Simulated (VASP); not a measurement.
# Pt3Pb (Pm-3m) in VASP: notebook

Runs on Pt3Pb. Level: r2SCAN. Tasks: single point, relaxation of cell and atoms.

Everything below comes from runs of VASP 6.6.1. Logs are shortened: lines on timing, memory, paths and dates and some standing lists are left out, and cuts for length are marked.

## Step 1: The cell of the first run

It takes space group Pm-3m (No. 221, cubic). The conventional cell has a = 4.058 Å, b = 4.058 Å, c = 4.058 Å, α = 90.00°, β = 90.00°, γ = 90.00°. Within 3.8 Å of Pt (site symmetry 4/mmm) lie 8 Pt at 2.87 Å and 4 Pb at 2.87 Å. Pb (site symmetry m-3m) has 12 Pt at 2.87 Å within 3.8 Å.

## Step 2: Single point, r2SCAN

File POSCAR:

```
Pt3Pb
1.0
    4.0580000000      0.0000000000      0.0000000000
    0.0000000000      4.0580000000      0.0000000000
    0.0000000000      0.0000000000      4.0580000000
Pt Pb
3 1
Direct
    0.0000000000      0.5000000000      0.5000000000
    0.5000000000      0.0000000000      0.5000000000
    0.5000000000      0.5000000000      0.0000000000
    0.0000000000      0.0000000000      0.0000000000
```

File INCAR.step1:

```
ALGO = Normal
EDIFF = 1E-4
ENCUT = 520
GGA = PE
ISMEAR = 0
LASPH = True
LCHARG = False
LREAL = False
LWAVE = True
NBANDS = 30
NELM = 60
PREC = Accurate
SIGMA = 0.1
```

File INCAR.step2:

```
ALGO = Normal
EDIFF = 1E-7
ENCUT = 520
ISIF = 2
ISMEAR = 0
ISTART = 1
LASPH = True
LCHARG = True
LELF = True
LMIXTAU = True
LREAL = False
LVHAR = True
LWAVE = False
METAGGA = R2SCAN
NBANDS = 30
NELM = 60
PREC = Accurate
SIGMA = 0.1
```

File KPOINTS:

```
k-points
0
Gamma
  4 4 4
```

Potentials or basis: VASP PAW PBE potentials, release 64 (Pt, Pb_d).

The run is started by

```bash
$ cat potpaw_PBE.64/Pt/POTCAR potpaw_PBE.64/Pb_d/POTCAR > POTCAR
$ cp INCAR.step1 INCAR
$ mpirun -np 1 vasp_std > vasp.out
$ cp INCAR.step2 INCAR
$ mpirun -np 1 vasp_std > vasp.out
```

OUTCAR:

```text
EDIFF = 1E-7
   ENCUT = 520
   ISIF = 2
   ISMEAR = 0
   ISTART = 1
   LASPH = True
   LREAL = False
   METAGGA = R2SCAN
   NELM = 60
   PREC = Accurate

 ion  position               nearest neighbor table
   1  0.000  0.500  0.500-   2 2.87   3 2.87   4 2.87   3 2.87   4 2.87   2 2.87   4 2.87   4 2.87
                             2 2.87   3 2.87   3 2.87   2 2.87
   2  0.500  0.000  0.500-   1 2.87   3 2.87   4 2.87   3 2.87   4 2.87   1 2.87   3 2.87   3 2.87
                             1 2.87   4 2.87   4 2.87   1 2.87
   3  0.500  0.500  0.000-   1 2.87   2 2.87   4 2.87   1 2.87   2 2.87   2 2.87   4 2.87   2 2.87
                             1 2.87   4 2.87   1 2.87   4 2.87
   4  0.000  0.000  0.000-   1 2.87   2 2.87   3 2.87   1 2.87   2 2.87   1 2.87   3 2.87   1 2.87
                             2 2.87   3 2.87   2 2.87   3 2.87

  LATTYP: Found a simple cubic cell.
 ALAT       =     4.0580000000

  Lattice vectors:

 A1 = (   4.0580000000,   0.0000000000,   0.0000000000)
 A2 = (   0.0000000000,   4.0580000000,   0.0000000000)
 A3 = (   0.0000000000,   0.0000000000,   4.0580000000)

Analysis of symmetry for initial positions (statically):
=====================================================================
 Subroutine PRICEL returns:
 Original cell was already a primitive cell.

 Routine SETGRP: Setting up the symmetry group for a
 simple cubic supercell.

 Subroutine GETGRP returns: Found 48 space group operations
 (whereof 48 operations were pure point group operations)
 out of a pool of 48 trial point group operations.

The static configuration has the point symmetry O_h .

Analysis of symmetry for dynamics (positions and initial velocities):
=====================================================================
 Subroutine PRICEL returns:
 Original cell was already a primitive cell.

 Routine SETGRP: Setting up the symmetry group for a
 simple cubic supercell.

 Subroutine GETGRP returns: Found 48 space group operations
 (whereof 48 operations were pure point group operations)
 out of a pool of 48 trial point group operations.

The dynamic configuration has the point symmetry O_h .

 Subroutine INISYM returns: Found 48 space group operations
 (whereof 48 operations are pure point group operations),
 and found     1 'primitive' translations

----------------------------------------------------------------------------------------

                                     Primitive cell

  volume of cell :      66.8246

  direct lattice vectors                    reciprocal lattice vectors
     4.058000000  0.000000000  0.000000000     0.246426811  0.000000000  0.000000000
     0.000000000  4.058000000  0.000000000     0.000000000  0.246426811  0.000000000
     0.000000000  0.000000000  4.058000000     0.000000000  0.000000000  0.246426811

  length of vectors
     4.058000000  4.058000000  4.058000000     0.246426811  0.246426811  0.246426811

  position of ions in fractional coordinates (direct lattice)
     0.000000000  0.500000000  0.500000000
     0.500000000  0.000000000  0.500000000
     0.500000000  0.500000000  0.000000000
     0.000000000  0.000000000  0.000000000

  ion indices of the primitive-cell ions
   primitive index   ion index
                 1           1
                 2           2
                 3           3
                 4           4

----------------------------------------------------------------------------------------

 KPOINTS: k-points

Automatic generation of k-mesh.
 Grid dimensions read from file:
 generate k-points for:    4    4    4

 Generating k-lattice:

  Cartesian coordinates                     Fractional coordinates (reciprocal lattice)
     0.061606703  0.000000000  0.000000000     0.250000000  0.000000000  0.000000000
     0.000000000  0.061606703  0.000000000     0.000000000  0.250000000  0.000000000
     0.000000000  0.000000000  0.061606703     0.000000000  0.000000000  0.250000000

  Length of vectors
     0.061606703  0.061606703  0.061606703

  Shift w.r.t. Gamma in fractional coordinates (k-lattice)
     0.000000000  0.000000000  0.000000000

 Subroutine IBZKPT returns following result:
 ===========================================

 Found     10 irreducible k-points:

 Following reciprocal coordinates:
            Coordinates               Weight
  0.000000  0.000000  0.000000      1.000000
  0.250000  0.000000  0.000000      6.000000
  0.500000  0.000000  0.000000      3.000000
  0.250000  0.250000  0.000000     12.000000
  0.500000  0.250000  0.000000     12.000000
  0.500000  0.500000  0.000000      3.000000
  0.250000  0.250000  0.250000      8.000000
  0.500000  0.250000  0.250000     12.000000
  0.500000  0.500000  0.250000      6.000000
  0.500000  0.500000  0.500000      1.000000
   k-points           NKPTS =     10   k-points in BZ     NKDIM =     10   number of bands    NBANDS=     30
   number of dos      NEDOS =    301   number of ions     NIONS =      4
   total plane-waves  NPLWV =  27000
   dimension x,y,z NGX =    30 NGY =   30 NGZ =   30
   dimension x,y,z NGXF=    60 NGYF=   60 NGZF=   60
   ions per type =               3   1
   NGX,Y,Z   is equivalent  to a cutoff of  12.29, 12.29, 12.29 a.u.
   NGXF,Y,Z  is equivalent  to a cutoff of  24.58, 24.58, 24.58 a.u.
 SYSTEM =  unknown system
   PREC   = accura    normal or accurate (medium, high low for compatibility)
   ISTART =      1    job   : 0-new  1-cont  2-samecut
   ICHARG =      0    charge: 1-file 2-atom 10-const
   ISPIN  =      1    spin polarized calculation?
   LNONCOLLINEAR =      F non collinear calculations
   LSORBIT =      F    spin-orbit coupling
   LASPH  =      T    aspherical Exc in radial PAW
   ENCUT  =  520.0 eV  38.22 Ry    6.18 a.u.   7.55  7.55  7.55*2*pi/ulx,y,z
   NELM   =     60;   NELMIN=  2; NELMDL=  0     # of ELM steps
   EDIFF  = 0.1E-06   stopping-criterion for ELM
   LREAL  =      F    real-space projection
   EDIFFG = 0.1E-05   stopping-criterion for IOM
   NSW    =      0    number of steps for IOM
   IBRION =     -1    ionic relax: 0-MD 1-quasi-New 2-CG
   NFREE  =      0    steps in history (QN), initial steepest desc. (CG)
   ISIF   =      2    stress and relaxation
   ISYM   =      2    0-nonsym 1-usesym 2-fastsym
   POTIM  = 0.5000    time-step for ionic-motion
   TEBEG  =    0.0;   TEEND  =   0.0 temperature during run
   PSTRESS=    0.0 pullay stress
   NELECT =      44.0000    total number of electrons
   NUPDOWN=      -1.0000    fix difference up-down
   EMIN   =  10.00;   EMAX   =-10.00  energy-range for DOS
   EFERMI =   0.00;   METHOD = LEGACY
   ISMEAR =     0;   SIGMA  =   0.10  broadening in eV -4-tet -1-fermi 0-gaus
   EFERMI_NEDOS =   21; number of points for ismear=-14 and -15
   IALGO  =     38    algorithm
   IMIX   =      4    mixing-type and parameters
     AMIX     =   0.40;   BMIX     =  1.00
     AMIX_MAG =   1.60;   BMIX_MAG =  1.00
  volume/ion in A,a.u.               =      16.71       112.74
  Fermi-wavevector in a.u.,A,eV,Ry     =   1.424231  2.691406 27.598508  2.028433
  Thomas-Fermi vector in A             =   2.544744
   LORBIT       =      0    0 simple, 1 ext, 2 COOP (PROOUT), +10 PAW based schemes
   METAGGA = R2SCAN    functional components
   LHFCALC =     F    Hartree Fock is set to
   AEXX    =    0.0000 exact exchange contribution
   IVDW    =     0    specifies the selected vdW correction
   LEPSILON=     F    determine dielectric tensor
   LRPA    =     F    only Hartree local field effects (RPA)
 non-spin polarized calculation
 Gauss-broadening in eV      SIGMA  =   0.10
  energy-cutoff  :      520.00
  volume of cell :       66.82
 maximum number of plane-waves:      1856
   NGX = 15   NGY = 15   NGZ = 15

 number of electron      43.9999997 magnetization

 Free energy of the ion-electron system (eV)
  ---------------------------------------------------
  ext. energy  EPLUGINS =         0.00000000
  ---------------------------------------------------
  free energy    TOTEN  =      -211.23502331 eV

  energy without entropy =     -211.22440139  energy(sigma->0) =     -211.22971235

 E-fermi :  11.3072     XC(G=0): -14.0614

 val. band max:       11.2929411671   @ k =   0.5000   0.0000   0.0000
 cond. band min:      11.5848288365   @ k =   0.5000   0.5000   0.2500
 fundamental gap:      0.2918876694
 Fermi energy:        11.3072360871

 k-point     1 :       0.0000    0.0000    0.0000
  band No.  band energies     occupation
      1      -6.8561      2.00000
      2      -6.8561      2.00000
      3      -6.8055      2.00000
      4      -6.8055      2.00000
      5      -6.8055      2.00000
      6      -1.6203      2.00000
[... 22 lines left out ...]
     29      19.5243      0.00000
     30      19.5243      0.00000

 k-point     2 :       0.2500    0.0000    0.0000
  band No.  band energies     occupation
      1      -6.8320      2.00000
      2      -6.8002      2.00000
      3      -6.7972      2.00000
      4      -6.7836      2.00000
      5      -6.7836      2.00000
      6      -0.9571      2.00000
[... 22 lines left out ...]
     29      19.1255      0.00000
     30      20.0781      0.00000

 k-point     3 :       0.5000    0.0000    0.0000
  band No.  band energies     occupation
      1      -6.8078      2.00000
      2      -6.7949      2.00000
      3      -6.7613      2.00000
      4      -6.7613      2.00000
      5      -6.7381      2.00000
      6       0.2116      2.00000
[... 22 lines left out ...]
     29      19.4416      0.00000
     30      20.1818      0.00000

 k-point     4 :       0.2500    0.2500    0.0000
  band No.  band energies     occupation
      1      -6.8151      2.00000
      2      -6.7830      2.00000
      3      -6.7793      2.00000
      4      -6.7786      2.00000
      5      -6.7578      2.00000
      6      -0.3705      2.00000
[... 154 lines left out ...]
     29      20.8241      0.00000
     30      22.3758      0.00000

 k-point     9 :       0.5000    0.5000    0.2500
  band No.  band energies     occupation
      1      -6.8504      2.00000
      2      -6.8092      2.00000
      3      -6.8092      2.00000
      4      -6.7269      2.00000
      5      -6.6762      2.00000
      6       0.7743      2.00000
[... 22 lines left out ...]
     29      22.2671      0.00000
     30      24.4717      0.00000

 k-point    10 :       0.5000    0.5000    0.5000
  band No.  band energies     occupation
      1      -6.8564      2.00000
      2      -6.8564      2.00000
      3      -6.8564      2.00000
      4      -6.6882      2.00000
      5      -6.6882      2.00000
      6       0.5368      2.00000
[... 22 lines left out ...]
     29      24.1730      0.00000
     30      24.1730      0.00000

------------------------ aborting loop because EDIFF is reached ----------------------------------------

  FORCE on cell =-STRESS in cart. coord.  units (eV):
  Direction    XX          YY          ZZ          XY          YZ          ZX
  --------------------------------------------------------------------------------------
  -------------------------------------------------------------------------------------
  Total        2.5488148      2.5488148      2.5488148     -0.0000000     -0.0000000      0.0000000
  in kB       61.1100634     61.1100634     61.1100634     -0.0000000     -0.0000000      0.0000000
  external PRESSURE =      61.1100634 kB  Pullay stress =       0.0000000 kB

 VOLUME and BASIS-vectors are now :
 -----------------------------------------------------------------------------
  energy-cutoff  :      520.00
  volume of cell :       66.82
      direct lattice vectors                 reciprocal lattice vectors
     4.058000000  0.000000000  0.000000000     0.246426811  0.000000000  0.000000000
     0.000000000  4.058000000  0.000000000     0.000000000  0.246426811  0.000000000
     0.000000000  0.000000000  4.058000000     0.000000000  0.000000000  0.246426811

 POSITION                                       TOTAL-FORCE (eV/Angst)
 -----------------------------------------------------------------------------------
      0.00000      2.02900      2.02900         0.000000      0.000000      0.000000
      2.02900      0.00000      2.02900         0.000000      0.000000      0.000000
      2.02900      2.02900      0.00000         0.000000      0.000000      0.000000
      0.00000      0.00000      0.00000         0.000000      0.000000      0.000000
 -----------------------------------------------------------------------------------
    total drift:                                0.000000      0.000000     -0.000000

  FREE ENERGIE OF THE ION-ELECTRON SYSTEM (eV)
  ---------------------------------------------------
  free  energy   TOTEN  =      -211.2350233088 eV

  energy  without entropy=     -211.2244013887  energy(sigma->0) =     -211.22971235
```

It took 82 s on 1 thread of AMD EPYC 9755, shared host; peak memory 0.15 GiB.

Results:

| Quantity | Value |
| --- | --- |
| Free energy | -211.2350 eV |
| Pressure | 6.1 GPa |
| Band gap on the k mesh | zero (band 22 reaches 11.29 eV, above the bottom of band 23 at 10.82 eV) |

Caveat: the k points lie up to 0.39 Å⁻¹ apart; the PAW data sets were made with another functional, which shifts forces and pressure a little; spin-orbit coupling is left out, which moves the levels of the heavy elements.

(Part 1 of 3 ends here.)
